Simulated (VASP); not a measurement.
# Li (I4/mmm) in VASP: further runs, part 2 of 2

VASP 6.6.1. The steps go on from the part before.

## (4) Single point, PBE+D3(BJ)

The input, INCAR:

```
  ALGO = Normal
  EDIFF = 1E-7
  ENCUT = 520
  GGA = PE
  ISIF = 2
  ISMEAR = 0
  IVDW = 12
  LASPH = True
  LCHARG = False
  LREAL = False
  LWAVE = False
  NBANDS = 8
  NELM = 100
  PREC = Accurate
  SIGMA = 0.15
```

The input, KPOINTS:

```
k-points
0
Gamma
  20 20 20
```

The input, POSCAR:

```
Li
1.0
    0.0000000000      2.0176052402      2.6228868123
    2.0176052402      0.0000000000      2.6228868123
    2.0176052402      2.0176052402      0.0000000000
Li
1
Direct
    0.0000000000      0.0000000000      0.0000000000
```

Potentials or basis: VASP PAW PBE potentials, release 64 (Li_sv).

On the command line:

```bash
cat potpaw_PBE.64/Li_sv/POTCAR > POTCAR
mpirun -np 1 vasp_std > vasp.out
```

OUTCAR:

```text
EDIFF = 1E-7
   ENCUT = 520
   GGA = PE
   ISIF = 2
   ISMEAR = 0
   IVDW = 12
   LASPH = True
   LREAL = False
   NELM = 100
   PREC = Accurate
 IVDW          = 12

 ion  position               nearest neighbor table
   1  0.000  0.000  0.000-

  LATTYP: Found a body centered tetragonal cell.
 ALAT       =     2.8533246942
 C/A-ratio  =     1.8384776311

  Lattice vectors:

 A1 = (  -2.0176052402,   0.0000000000,   2.6228868123)
 A2 = (   2.0176052402,   0.0000000000,   2.6228868123)
 A3 = (   0.0000000000,   2.0176052402,  -2.6228868123)

Analysis of symmetry for initial positions (statically):
=====================================================================
 Subroutine PRICEL returns:
 Original cell was already a primitive cell.

 Routine SETGRP: Setting up the symmetry group for a
 body centered tetragonal supercell.

 Subroutine GETGRP returns: Found 16 space group operations
 (whereof 16 operations were pure point group operations)
 out of a pool of 16 trial point group operations.

The static configuration has the point symmetry D_4h.
[... 162 lines left out ...]

 val. band max:        0.4621235415   @ k =  -0.3000   0.2000   0.0500
 cond. band min:       0.4721568776   @ k =   0.3500   0.0000   0.3500
 fundamental gap:      0.0100333360
 Fermi energy:         0.4700276154

 k-point     1 :       0.0000    0.0000    0.0000
  band No.  band energies     occupation
      1     -46.1907      2.00000
      2      -3.0030      2.00000
      3      13.0686      0.00000
      4      14.6031      0.00000
      5      14.6031      0.00000
      6      17.4037      0.00000
      7      18.1197      0.00000
      8      19.1791      0.00000
[... 243 lines left out ...]
 k-point    24 :      -0.3500    0.0500    0.0000
  band No.  band energies     occupation
      1     -46.1750      2.00000
      2      -0.4771      2.00000
      3       5.1932      0.00000
      4       9.7521      0.00000
      5      14.1229      0.00000
      6      15.1822      0.00000
      7      19.4737      0.00000
      8      20.0634      0.00000

 [... further k-points ...]

------------------------ aborting loop because EDIFF is reached ----------------------------------------

 Edisp (eV)   -0.16106

 E8    (eV) :    -0.0673

  FORCE on cell =-STRESS in cart. coord.  units (eV):
  Direction    XX          YY          ZZ          XY          YZ          ZX
  --------------------------------------------------------------------------------------
  -------------------------------------------------------------------------------------
  Total      -0.13707    -0.13707    -0.49420     0.00000     0.00000     0.00000
  in kB     -10.28447   -10.28447   -37.07940     0.00000     0.00000     0.00000
  external pressure =      -19.22 kB  Pullay stress =        0.00 kB

 VOLUME and BASIS-vectors are now :
 -----------------------------------------------------------------------------
  energy-cutoff  :      520.00
  volume of cell :       21.35
      direct lattice vectors                 reciprocal lattice vectors
     0.000000000  2.017605240  2.622886812    -0.247818547  0.247818547  0.190629652
     2.017605240  0.000000000  2.622886812     0.247818547 -0.247818547  0.190629652
     2.017605240  2.017605240  0.000000000     0.247818547  0.247818547 -0.190629652

 POSITION                                       TOTAL-FORCE (eV/Angst)
 -----------------------------------------------------------------------------------
      0.00000      0.00000      0.00000         0.000000      0.000000      0.000000
 -----------------------------------------------------------------------------------
    total drift:                               -0.000000     -0.000000     -0.000000

  FREE ENERGIE OF THE ION-ELECTRON SYSTEM (eV)
  ---------------------------------------------------
  free  energy   TOTEN  =        -2.0425113761 eV

  energy  without entropy=       -2.0366043853  energy(sigma->0) =       -2.03955788
```

OSZICAR:

```text
N       E                     dE             d eps       ncg     rms          rms(c)
DAV:   1    -0.371372195130E-01   -0.37137E-01   -0.70954E+02 10320   0.257E+02
DAV:   2    -0.185521055703E+01   -0.18181E+01   -0.17784E+01 14864   0.352E+01
DAV:   3    -0.188302213098E+01   -0.27812E-01   -0.27760E-01 11744   0.327E+00
DAV:   4    -0.188336186206E+01   -0.33973E-03   -0.33972E-03 15584   0.327E-01
DAV:   5    -0.188336381860E+01   -0.19565E-05   -0.19565E-05 12176   0.157E-02    0.258E-01
DAV:   6    -0.188212800350E+01    0.12358E-02   -0.30461E-04 16440   0.720E-02    0.147E-01
DAV:   7    -0.188144967054E+01    0.67833E-03   -0.73494E-04 15960   0.107E-01    0.293E-02
DAV:   8    -0.188145133060E+01   -0.16601E-05   -0.88912E-06 11888   0.209E-02    0.126E-03
DAV:   9    -0.188144820653E+01    0.31241E-05   -0.41117E-07 15992   0.524E-03    0.451E-04
DAV:  10    -0.188144672663E+01    0.14799E-05   -0.40951E-08  9432   0.131E-03    0.289E-04
DAV:  11    -0.188144682441E+01   -0.97780E-07   -0.61699E-09  5552   0.621E-04
   1 F= -.20425114E+01 E0= -.20395579E+01  d E =-.590699E-02
```

stdout:

```text
POSCAR found type information on POSCAR Li
 POSCAR found :  1 types and       1 ions
 scaLAPACK will be used
 LDA part: xc-table for (Slater+PW92), standard interpolation
 POSCAR, INCAR and KPOINTS ok, starting setup
 FFT: planning ... GRIDC
 FFT: planning ... GRID_SOFT
 FFT: planning ... GRID
 WAVECAR not read
 entering main loop
```

It took 50 s on 1 thread of Intel Xeon 6975P-C (Granite Rapids), shared host; peak memory 0.21 GiB.

What came out:

| Item | Value |
| --- | --- |
| Free energy | -2.0425 eV |
| Band gap on the k mesh | none (metal or under the smearing width) |
| Dispersion energy per atom | -0.161 eV |

Levels at points of the mesh, in eV from the Fermi level:
```tsv
k point	band 1	band 2	band 3	band 4	band 5	band 6
(0.00, 0.00, 0.00)	-46.66	-3.47	12.60	14.13	14.13	16.93
(0.50, 0.00, 0.00)	-46.64	0.12	2.95	9.26	13.05	14.59
(0.50, 0.50, 0.00)	-46.65	-0.20	2.42	10.74	10.74	12.96
(0.50, 0.00, 0.50)	-46.63	2.68	5.73	6.76	8.12	9.76
```

Caveat: the cutoff is under 1.25 times the usual one of these potentials, so pressure, stress and relaxed cells hold a basis-set (Pulay) error; pairwise dispersion overbinds metals, which lowers pressure and volume.

## (5) Single point, PBE+D3(BJ)

The input, INCAR:

```
SYSTEM = Li
PREC = Accurate ; ENCUT = 520
EDIFF = 1E-6 ; ISMEAR = 0
SIGMA = 0.15 ; LREAL = .FALSE.
LASPH = .TRUE. ; NELM = 80
ALGO = Normal ; ISIF = 2
LWAVE = .FALSE. ; LCHARG = .FALSE.
GGA = PE ; IVDW = 12
NBANDS = 8
```

The input, KPOINTS:

```
Automatic mesh
0
G
  20 20 20
  0 0 0
```

The input, POSCAR:

```
Li
1.0
    0.0000000000      2.2640605574      2.0829357128
    2.2640605574      0.0000000000      2.0829357128
    2.2640605574      2.2640605574      0.0000000000
Li
1
Direct
    0.0000000000      0.0000000000      0.0000000000
```

On the command line:

```bash
cat potpaw_PBE.64/Li_sv/POTCAR > POTCAR
mpirun -np 1 vasp_std > vasp.out
```

Wall time 28 s (1 thread of Intel Xeon 6975P-C (Granite Rapids), shared host); peak memory 0.2 GiB.

The run converged. Its results:

- Free energy: -2.0669 eV
- Band gap on the k mesh: none (metal or under the smearing width)
- Dispersion energy per atom: -0.161 eV

Levels at points of the mesh, in eV from the Fermi level:
| k point | band 1 | band 2 | band 3 | band 4 | band 5 | band 6 | band 7 |
| --- | --- | --- | --- | --- | --- | --- | --- |
| (0.00, 0.00, 0.00) | -46.62 | -3.49 | 13.76 | 13.89 | 13.89 | 17.62 | 17.62 |
| (0.50, 0.00, 0.00) | -46.61 | 0.02 | 2.77 | 11.53 | 12.56 | 15.23 | 16.69 |
| (0.50, 0.50, 0.00) | -46.60 | 2.23 | 5.26 | 7.40 | 7.40 | 9.56 | 14.06 |
| (0.50, 0.00, 0.50) | -46.60 | 1.16 | 4.16 | 8.38 | 8.77 | 10.75 | 15.03 |

Caveat: the cutoff is under 1.25 times the usual one of these potentials, so pressure, stress and relaxed cells hold a basis-set (Pulay) error; pairwise dispersion overbinds metals, which lowers pressure and volume.

## (6) Single point, PBE+D3(BJ)

The input, INCAR:

```
  PREC = Accurate
  ENCUT = 520
  EDIFF = 1E-6
  ISMEAR = 0
  SIGMA = 0.15
  LREAL = F
  LASPH = T
  NELM = 100
  ALGO = Normal
  ISIF = 2
  LWAVE = F
  LCHARG = F
  GGA = PE
  IVDW = 12
  NBANDS = 8
```

The input, KPOINTS:

```
regular mesh
0
Gamma
  20 20 20
```

The input, POSCAR:

```
Li
1.0
    0.0000000000      2.1331419321      2.3464561254
    2.1331419321      0.0000000000      2.3464561254
    2.1331419321      2.1331419321      0.0000000000
Li
1
Direct
    0.0000000000      0.0000000000      0.0000000000
```

Potentials or basis: VASP PAW PBE potentials, release 64 (Li_sv).

On the command line:

```bash
cat potpaw_PBE.64/Li_sv/POTCAR > POTCAR
mpirun -np 1 vasp_std > vasp.out
```

OUTCAR:

```text
PREC = Accurate
   ENCUT = 520
   EDIFF = 1E-6
   ISMEAR = 0
   LREAL = F
   LASPH = T
   NELM = 100
   ISIF = 2
   GGA = PE
   IVDW = 12
 IVDW          = 12

 ion  position               nearest neighbor table
   1  0.000  0.000  0.000-

  LATTYP: Found a body centered tetragonal cell.
 ALAT       =     3.0167182508
 C/A-ratio  =     1.5556349187

  Lattice vectors:

 A1 = (  -2.1331419321,   0.0000000000,   2.3464561254)
 A2 = (   2.1331419321,   0.0000000000,   2.3464561254)
 A3 = (   0.0000000000,   2.1331419321,  -2.3464561254)
[... 444 lines left out ...]

 [... further k-points ...]

------------------------ aborting loop because EDIFF is reached ----------------------------------------

 Edisp (eV)   -0.16057

 E8    (eV) :    -0.0670

  FORCE on cell =-STRESS in cart. coord.  units (eV):
  Direction    XX          YY          ZZ          XY          YZ          ZX
  --------------------------------------------------------------------------------------
  -------------------------------------------------------------------------------------
  Total      -0.23159    -0.23159    -0.31214     0.00000    -0.00000     0.00000
  in kB     -17.37606   -17.37606   -23.41983     0.00000    -0.00000     0.00000
  external pressure =      -19.39 kB  Pullay stress =        0.00 kB

 VOLUME and BASIS-vectors are now :
 -----------------------------------------------------------------------------
  energy-cutoff  :      520.00
  volume of cell :       21.35
      direct lattice vectors                 reciprocal lattice vectors
     0.000000000  2.133141932  2.346456125    -0.234396030  0.234396030  0.213087300
     2.133141932  0.000000000  2.346456125     0.234396030 -0.234396030  0.213087300
     2.133141932  2.133141932  0.000000000     0.234396030  0.234396030 -0.213087300

 POSITION                                       TOTAL-FORCE (eV/Angst)
 -----------------------------------------------------------------------------------
      0.00000      0.00000      0.00000         0.000000      0.000000      0.000000
 -----------------------------------------------------------------------------------
    total drift:                               -0.000000      0.000000     -0.000000

  FREE ENERGIE OF THE ION-ELECTRON SYSTEM (eV)
  ---------------------------------------------------
  free  energy   TOTEN  =        -2.0653750362 eV

  energy  without entropy=       -2.0596830949  energy(sigma->0) =       -2.06252907
```

OSZICAR:

```text
N       E                     dE             d eps       ncg     rms          rms(c)
DAV:   1    -0.752378440555E-01   -0.75238E-01   -0.70918E+02 10352   0.257E+02
DAV:   2    -0.187900576437E+01   -0.18038E+01   -0.17661E+01 14896   0.352E+01
DAV:   3    -0.190615834164E+01   -0.27153E-01   -0.27096E-01 11824   0.322E+00
DAV:   4    -0.190659231896E+01   -0.43398E-03   -0.43396E-03 15704   0.324E-01
DAV:   5    -0.190659357557E+01   -0.12566E-05   -0.12567E-05 12552   0.131E-02    0.249E-01
DAV:   6    -0.190539970592E+01    0.11939E-02   -0.28314E-04 16624   0.687E-02    0.141E-01
DAV:   7    -0.190480901359E+01    0.59069E-03   -0.66807E-04 16184   0.104E-01    0.277E-02
DAV:   8    -0.190480977381E+01   -0.76022E-06   -0.71969E-06 12152   0.185E-02
   1 F= -.20653750E+01 E0= -.20625291E+01  d E =-.569194E-02
```

Run time: 24 s. Hardware: 1 thread of Intel Xeon 6975P-C (Granite Rapids), shared host; peak memory 0.2 GiB.

Results:

- Free energy: -2.0654 eV
- Band gap on the k mesh: none (metal or under the smearing width)
- Dispersion energy per atom: -0.161 eV

Caveat: the cutoff is under 1.25 times the usual one of these potentials, so pressure, stress and relaxed cells hold a basis-set (Pulay) error; pairwise dispersion overbinds metals, which lowers pressure and volume.
